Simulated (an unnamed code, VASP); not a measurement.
# ZnS in two plane-wave programs, part 2 of 2

Wanted: the spread between two codes on one cell, functional and k mesh. The cell is taken from a series of runs on this material, whose earlier steps may have relaxed, scaled, displaced or heated it; both programs get it as it stands.

VASP 6.6.1 and the unnamed code.

So far: Set-up; VASP: zone-centre phonons, LDA.

**3. The unnamed code: zone-centre phonons, LDA**

Level of this step: the unnamed code beside VASP: Kohn-Sham DFT, plane waves, LDA (unnamed code).

The unnamed code runs on its PAW soft_1 files.

The same cell, functional (in two slightly different forms) and mesh now go to the unnamed code, which takes its cutoff from its data sets.

The input, input.yaml:

```yaml
crystal:
  lattice:
    - [0.0, 2.6917810636, 2.6917810636]
    - [2.6917810636, 0.0, 2.6917810636]
    - [2.6917810636, 2.6917810636, 0.0]
  atoms:
    - { symbol: Zn, position: [0.25, 0.25, 0.25] }
    - { symbol: S, position: [0.0, 0.0, 0.0] }
kpoints:
  mp_grid: { grid: [12, 12, 12] }
hamiltonian:
  xc: lda
  pseudopotentials: { kind: paw, paw: { folder: soft_1 }, xc_functional: pbe }
scf:
  occupations: { method: fixed }
  lower_state_search: "off"
output:
  eigenvalues: true
phonons:
  method: dfpt
  dielectric: true
  rigid_motions: translations
  qmesh: [4, 4, 4]
  temperatures: { t_max: 1000, t_step: 50 }
  qpath:
    path:
      - [[0.0, 0.0, 0.0], [-0.5, -0.5, 0.0], [-0.375, -0.375, 0.25]]
      - [[-0.375, 0.0, 0.375], [0.0, 0.0, 0.0], [0.0, 0.0, 0.5], [-0.5, -0.25, 0.25], [-0.5, -0.5, 0.0]]
    npoints: 10
```

The run is started by

```
$ dft run input.yaml --threads 8 --pin off --max-ram 16384MiB --backend cpu --events-out ev --progress --plain --runs-dir out
```

Numbers of over 12 decimals in the logs are rounded to 6 here.

Log:

```text
Warning: phonons: the dynamical matrix that this run interpolates holds no multipole term above the dipole-dipole one, and a site of this crystal is no centre of inversion, so its interpolated transverse optical and acoustic branches and sound speeds can stay off near Gamma, and the density of states and the thermodynamics with them. What a run solves at a wave vector of phonons.qpoints, Gamma apart, where the deck admits one, is free of this, and under fd what a larger phonons.supercell samples
Engine: dft, aarch64-unknown-linux-gnu
Pseudopotentials: kind: paw
Pseudopotential: Zn, paw, valence charge 12, recommended cutoff 420 eV (normal), soft_1/Zn.paw
Pseudopotential: S, paw, valence charge 6, recommended cutoff 420 eV (normal), soft_1/S.paw
Functional definition: SPW92
  exchange = slater_x
  correlation = pw_c
Crystal: 2 atoms, lattice volume = 39.008 Å³
Basis set: ecut = 420 eV, 749 PW (Γ), exchange–correlation on 54×54×54 points (8 copies of the dense FFT grid, shifted against one another)
Bands: 13, of which v1, the nominal top of the filled ones, is band 9 counted from 1 (8 counted from 0)
Symmetry: 24 space group operations
k-points: 280 of 1728 (irreducible under 4 space group operations, time reversal used)
Non-local potential: Zn, projectors of the file, l = 0: 2, l = 1: 2, l = 2: 3, l = 3: 1
Non-local potential: S, projectors of the file, l = 0: 2, l = 1: 2, l = 2: 1
PAW form: soft (Blöchl's): semilocal exchange-correlation on the pseudo side does not see the compensation charge
PAW frozen core: Zn, regenerated for the run's functional, and the local potential with it (the file was generated under x = pbe(κ = 0.804, μ = 0.219515), c = pbe(β = 0.066725))
PAW frozen core: S, regenerated for the run's functional, and the local potential with it (the file was generated under x = pbe(κ = 0.804, μ = 0.219515), c = pbe(β = 0.066725))
PAW one-centre angular grid: Zn, 590 points (default); XC on 64 Gauss nodes
PAW one-centre angular grid: S, 110 points (default); XC on 64 Gauss nodes
Initial density: superposition of atomic densities (chi_scale 0.1, normalization cell, long waves kept (reshape's long-wave potential 0.00 eV rms))
Initial wavefunctions: pseudopotential atomic-orbital guess
Functional: x = slater, c = lda
SCF iter   1: F=—  HF=-4117.521464 eV  |F-HF|=—  |Δ(HF+E_count)|=         —  Δρ=3.81e-2  dr2=3.36e-1  ethr=3.10e-3  ⟨swp⟩=5.1  Hψ=21760  notcnv=0  defer=534
preconditioner: auto → none  [insulator: Δε(μ)=2.145 eV  Ē_g=12.562 eV  n_scr=14 (ndim 8)  ℏωp=25.2 eV  f_vac=0.000  ε∞_Penn≈5.0]
SCF iter   2: F=—  HF=-4117.436944 eV  |F-HF|=—  |Δ(HF+E_count)|=   8.45e-2  Δρ=1.43e-2  dr2=4.20e-2  ethr=1.87e-3  ⟨swp⟩=2.0  Hψ=8688  notcnv=0  defer=540
SCF iter   3: F=—  HF=-4117.424206 eV  |F-HF|=—  |Δ(HF+E_count)|=   1.27e-2  Δρ=9.50e-3  dr2=1.72e-2  ethr=2.33e-4  ⟨swp⟩=2.0  Hψ=6448  notcnv=0  defer=552
SCF iter   4: F=—  HF=-4117.419783 eV  |F-HF|=—  |Δ(HF+E_count)|=   4.42e-3  Δρ=2.15e-3  dr2=1.25e-3  ethr=9.55e-5  ⟨swp⟩=2.0  Hψ=8683  notcnv=0  defer=552
SCF iter   5: F=—  HF=-4117.419641 eV  |F-HF|=—  |Δ(HF+E_count)|=   1.42e-4  Δρ=6.15e-4  dr2=8.27e-5  ethr=6.93e-6  ⟨swp⟩=2.2  Hψ=6024  notcnv=0  defer=552
SCF iter   6: F=—  HF=-4117.419658 eV  |F-HF|=—  |Δ(HF+E_count)|=   1.68e-5  Δρ=1.03e-4  dr2=1.79e-6  ethr=4.60e-7  ⟨swp⟩=2.4  Hψ=6170  notcnv=0  defer=3
SCF iter   7: F=—  HF=-4117.419657 eV  |F-HF|=—  |Δ(HF+E_count)|=   4.15e-7  Δρ=1.27e-5  dr2=3.44e-8  ethr=9.95e-9  ⟨swp⟩=2.0  Hψ=5421  notcnv=0
SCF iter   8: F=—  HF=-4117.419657 eV  |F-HF|=—  |Δ(HF+E_count)|=   1.15e-8  Δρ=5.82e-7  dr2=1.02e-10  ethr=1.91e-10  ⟨swp⟩=2.0  Hψ=5916  notcnv=0
SCF iter   9: F=-4117.419657 eV  HF=-4117.419657 eV  |F-HF|=6.73e-11  |Δ(HF+E_count)|=  3.18e-11  Δρ=3.73e-7  dr2=2.22e-11  ethr=1.00e-12  ⟨swp⟩=9.0  Hψ=26800  notcnv=0
SCF 1 converged in 9 iterations: F = -4117.419657 eV  dr2 = 2.22e-11
  greatest PAW one-centre occupation: 0.984 electrons in one spin orbital (limit 2), on the Zn atom at site 0 (counted from 0), in its partial waves of l = 2
NSCF: frozen V_eff on 1 k-points
DFPT response loops at Γ: preconditioner auto → none (the input reference at scf.mixing.eps_inf says where Resta's filter doesn't serve); β = 0.50; Broyden in place of MSR1
── the response to a field inside a basis, on 12×12×12 k-points: an SCF that follows is theirs, and a resumed run solves both again ──
Bands: 10, of which v1, the nominal top of the filled ones, is band 9 counted from 1 (8 counted from 0)
k-points: 182 of 1728 (irreducible under 6 space group operations, time reversal used)
Initial density: handed on by an earlier stage of this run
Initial wavefunctions: pseudopotential atomic-orbital guess (no wavefunctions were taken with the density)
Eigensolver: Dense (182 Hₖ)
SCF iter   1: F=—  HF=-4117.419860 eV  |F-HF|=—  |Δ(HF+E_count)|=         —  Δρ=2.30e-4  dr2=4.86e-6  ethr=1.00e-1
preconditioner: auto → none  [insulator: Δε(μ)=2.077 eV  Ē_g=9.845 eV  n_scr=14 (ndim 8)  ℏωp=25.2 eV  f_vac=0.019  ε∞_Penn≈7.6]
SCF iter   2: F=—  HF=-4117.419860 eV  |F-HF|=—  |Δ(HF+E_count)|=   5.99e-7  Δρ=2.06e-4  dr2=6.45e-6  ethr=2.70e-8
SCF iter   3: F=—  HF=-4117.419863 eV  |F-HF|=—  |Δ(HF+E_count)|=   3.60e-6  Δρ=1.87e-4  dr2=7.92e-6  ethr=2.70e-8
[...]
E sigma→0 (E₀):  -4117.419657 eV
Fermi energy:    5.638728 eV
--- Per-component energies (eV) ---
  E_band       = -0.113566
  E_kinetic    = 254.176767
  E_local      = -2264.751029  (includes V_loc(G=0)·N_el)
  E_nonlocal   = 857.647250
  E_hartree    = 860.021096
  E_xc         = -166.078265
  E_vxc        = -134.750413  (∫ρ·V_xc dr)
  E_paw        = -2402.007992  (= ΣΔE_a)
  E_vpaw       = -432.477822  (= ΣTr[D̂ρ^β])
  E_aug_tail   = -0.000268  (compensation charges beyond the density's cutoff)
  E_ewald      = -1258.137557
  E_core_change = 1.710341  (= ΣΔE_core)
  E_smearing   = -0.000000  (= −TS)
  E_closure    = -0.000000  (closes the sum)
  Σ components = -4117.419657   (vs F -4117.419657, Δ=0.00e0)
--- Band table (eV; the first three rows and the last of 280) ---
  k-point 0: bands = [... 5 lower, -0.3966, 5.6387, 5.6387, 5.6387, 7.5413, 11.8496, 11.8496, 11.8496]
  k-point 1: bands = [... 5 lower, -0.3976, 5.0113, 5.5671, 5.5671, 8.0375, 11.7691, 11.9736, 11.9736]
  k-point 2: bands = [... 5 lower, -0.3987, 3.8797, 5.3829, 5.3829, 8.6853, 11.8221, 12.2581, 12.2581]
  k-point 279: bands = [... 5 lower, 0.0247, 0.9022, 2.7800, 2.8222, 11.1558, 11.5743, 13.3189, 13.6246]
--- Phonons (Γ-DFPT): 2 representative perturbations + reference, on 280 of 1728 k-points (Σ response iterations 6) ---
  k mesh reduced under 4 symmetry operations, with k and −k counted as one. Each operation leaves every solved perturbation unchanged. A smaller set is not considered because the run solves the response to a homogeneous field
  ASR residual: 2.751e-4 → 0.000e0 eV/Å²; symmetrization residual: 4.857e-6 eV/Å²
  ASR residual per site (eV/Å²): 2.75e-4 6.36e-6
  Γ frequencies (cm⁻¹): 0.00 0.00 0.00 266.71 266.71 266.71
  ε∞ (high-frequency dielectric tensor):
        6.207365     0.000000     0.000000
        0.000000     6.207365     0.000000
        0.000000     0.000000     6.207365
  ε⁰ (static dielectric tensor: ions relaxed, cell fixed):
        9.393999     0.000000     0.000000
        0.000000     9.393999    -0.000000
        0.000000    -0.000000     9.393999
  ε⁰ − ε∞ (ionic part):
        3.186634    -0.000000     0.000000
       -0.000000     3.186634    -0.000000
        0.000000    -0.000000     3.186634
  softest optical mode at Γ: 266.71 cm⁻¹; the repairs (sum rule, projections) moved no ω² at Γ by more than (1.18 cm⁻¹)²
  Born effective charges Z* (e; rows j = field, columns β = displacement):
    site 0:
         1.96610   -0.00000    0.00000
         0.00000    1.96610    0.00000
         0.00000    0.00000    1.96610
    site 1:
        -1.96610    0.00000   -0.00000
        -0.00000   -1.96610   -0.00000
        -0.00000   -0.00000   -1.96610
  Z* charge neutrality: 1.439e-4 e pre-enforcement
  solved inside a basis spanned on kpoints, on 12×12×12 k-points, its susceptibility summed on 16×16×16: ε∞ is read to err by 1.6e-2, Z* by 1.3e-2 e (field_mesh: kpoints solves on kpoints); Z* is corrected for what the basis lacks
  optical modes at Γ without the LO–TO term, one row a degenerate level:
      ω (cm⁻¹)  modes    IR ((D/Å)²/amu)
        266.71      3            12.4373
  optical modes at Γ + LO–TO along q̂ = [1.0000, 0.0000, 0.0000]:
      ω (cm⁻¹)  modes    IR ((D/Å)²/amu)
        266.71      2             8.2915
        328.10      1             4.1458
  optical modes at Γ + LO–TO along q̂ = [0.0000, 1.0000, 0.0000]:
      ω (cm⁻¹)  modes    IR ((D/Å)²/amu)
        266.71      2             8.2915
        328.10      1             4.1458
  optical modes at Γ + LO–TO along q̂ = [0.0000, 0.0000, 1.0000]:
      ω (cm⁻¹)  modes    IR ((D/Å)²/amu)
        266.71      2             8.2915
        328.10      1             4.1458
--- Phonons (arbitrary-q DFPT): 8 irreducible q on the 4×4×4 mesh ---
  q = [0.0000, 0.0000, 0.0000] (star 1, of the zone-centre solve; hermiticity 1.73e-6, symmetrization 4.10e-14): -0.00 0.00 0.00 266.71 266.71 266.71
  q = [0.0000, 0.0000, 0.2500] (star 8, 2 solved perturbations on 936 of 1728 k-point pairs; hermiticity 1.19e-6, symmetrization 4.71e-13): 59.28 59.28 137.51 273.43 273.43 325.34
  q = [0.0000, 0.0000, -0.5000] (star 4, 2 solved perturbations on 476 of 1728 k-point pairs; hermiticity 1.10e-6, symmetrization 3.60e-13): 75.17 75.17 191.52 279.41 279.41 323.15
  q = [0.0000, 0.2500, 0.2500] (star 6, 4 solved perturbations in 1608 linear systems a pass and spin channel, the states on 510 of 1728 k-point pairs; hermiticity 1.36e-6, symmetrization 4.21e-13): 80.30 80.30 139.91 282.92 282.92 323.80
  q = [0.0000, 0.2500, -0.5000] (star 24, 4 solved perturbations in 5328 linear systems a pass and spin channel, the states on 1728 of 1728 k-point pairs; hermiticity 1.06e-6, symmetrization 1.31e-13): 90.36 110.53 181.30 288.94 294.73 322.27
  q = [0.0000, 0.2500, -0.2500] (star 12, 4 solved perturbations in 2892 linear systems a pass and spin channel, the states on 936 of 1728 k-point pairs; hermiticity 1.21e-6, symmetrization 3.79e-13): 81.88 110.47 166.66 280.01 294.48 324.14
  q = [0.0000, -0.5000, -0.5000] (star 3, 4 solved perturbations in 886 linear systems a pass and spin channel, the states on 280 of 1728 k-point pairs; hermiticity 1.33e-6, symmetrization 3.82e-13): 95.77 95.77 205.77 297.70 297.70 313.28
  q = [0.2500, -0.5000, -0.2500] (star 6, 4 solved perturbations in 1544 linear systems a pass and spin channel, the states on 510 of 1728 k-point pairs; hermiticity 1.24e-6, symmetrization 3.09e-13): 105.22 121.13 185.41 291.29 301.59 323.28
  sum rule: each row above includes the acoustic sum rule's correction from the zone centre's row sums; it moved no ω² by more than (1.07 cm⁻¹)²
  mesh force constants: q→R imaginary residual 1.47e-18; ASR residual 2.751e-4 → 0.000e0 eV/Å²; symmetrization residual 3.553e-15 eV/Å²
  interpolated dispersion: 63 rows × 6 modes
  density of states and harmonic sums: on the 20×20×20 q-mesh, interpolated from the force constants of a 4×4×4 supercell (with the dipole–dipole term)
  largest difference from the sums on the solved wave vectors: F 1.08e-2 eV, S 1.48e-5 and C_V 4.00e-6 eV/K
  zero-point energy: 0.077432 eV/cell   skipped modes (ω ≤ 0): 3   left out of the sums: 6.25e-5 of the cell's modes: C_V's classical limit lies that fraction below 3 k_B per atom; for a crystal, a wire or a layer, F and S can be off by more, and a phonons.interpolated_qmesh denser along its periods is the remedy for the sampling
[key lines of the parts left out:]
SCF converged after 9 iterations
Free energy (F): -4117.419657 eV
```

The job ended after 2 min (8 threads of Arm Neoverse V1, shared host; peak memory 2.4 GiB).

**4. Comparison**

Known differences besides the potentials themselves: fixed occupations in the unnamed code, narrow Gaussian smearing in VASP; VASP's run holds the zone centre alone; VASP's response is taken on the typed mesh, the unnamed code refines its own for the field response alone; the cutoff is 420 eV in the unnamed code and 500 eV in VASP; VASP's log shows a relativistic correction to its local exchange, the unnamed code's none. Total energies have different zeros and are not compared.

The two programs side by side:

```tsv
quantity	unnamed code	VASP	difference
ε∞ xx	6.21	6.16	+0.79 %
ε∞ yy	6.21	6.16	+0.79 %
ε∞ zz	6.21	6.16	+0.79 %
Born charge of Zn1 (mean of the diagonal) (e)	1.97	1.98	-0.01
Born charge of S2 (mean of the diagonal) (e)	-1.97	-1.98	+0.01
optical mode 1 to 3 (cm⁻¹)	266.7	267.9	-0.43 %
```

Modes are paired by rising frequency, not by their patterns, so a pair may set unlike modes beside each other; they are those without the splitting of longitudinal modes.

**5. What came out**

| Item | Value |
| --- | --- |
| r.m.s. difference of the optical zone-centre modes, each program's sorted by frequency (zone-centre phonons, LDA) | 1.2 cm⁻¹ |
| difference in ε∞ xx (zone-centre phonons, LDA) | +0.8 % |

In words: The r.m.s. difference of the optical zone-centre modes, each program's sorted by frequency is 1.2 cm⁻¹ (zone-centre phonons, LDA). Among the rows given in per cent, the largest difference of the zone-centre phonons, LDA pair is in ε∞ xx, +0.8 %. How closely two codes agree says nothing of how well the functional describes the real material.

[Lines on the potential files, build, host, timing and source positions are cut from VASP's logs without a mark.]

[Logs are printed without paths, hosts, clocks, repeated set-up lines and the standing remarks that a program may print on its own settings, such as how far it seeks lower states.]

[Hosts, paths, dates, database ids (printed as entryN), source tags and the programs' standing remarks are cut or masked in the printed files.]

[VASP runs that did not converge can be left out without a line of their own.]
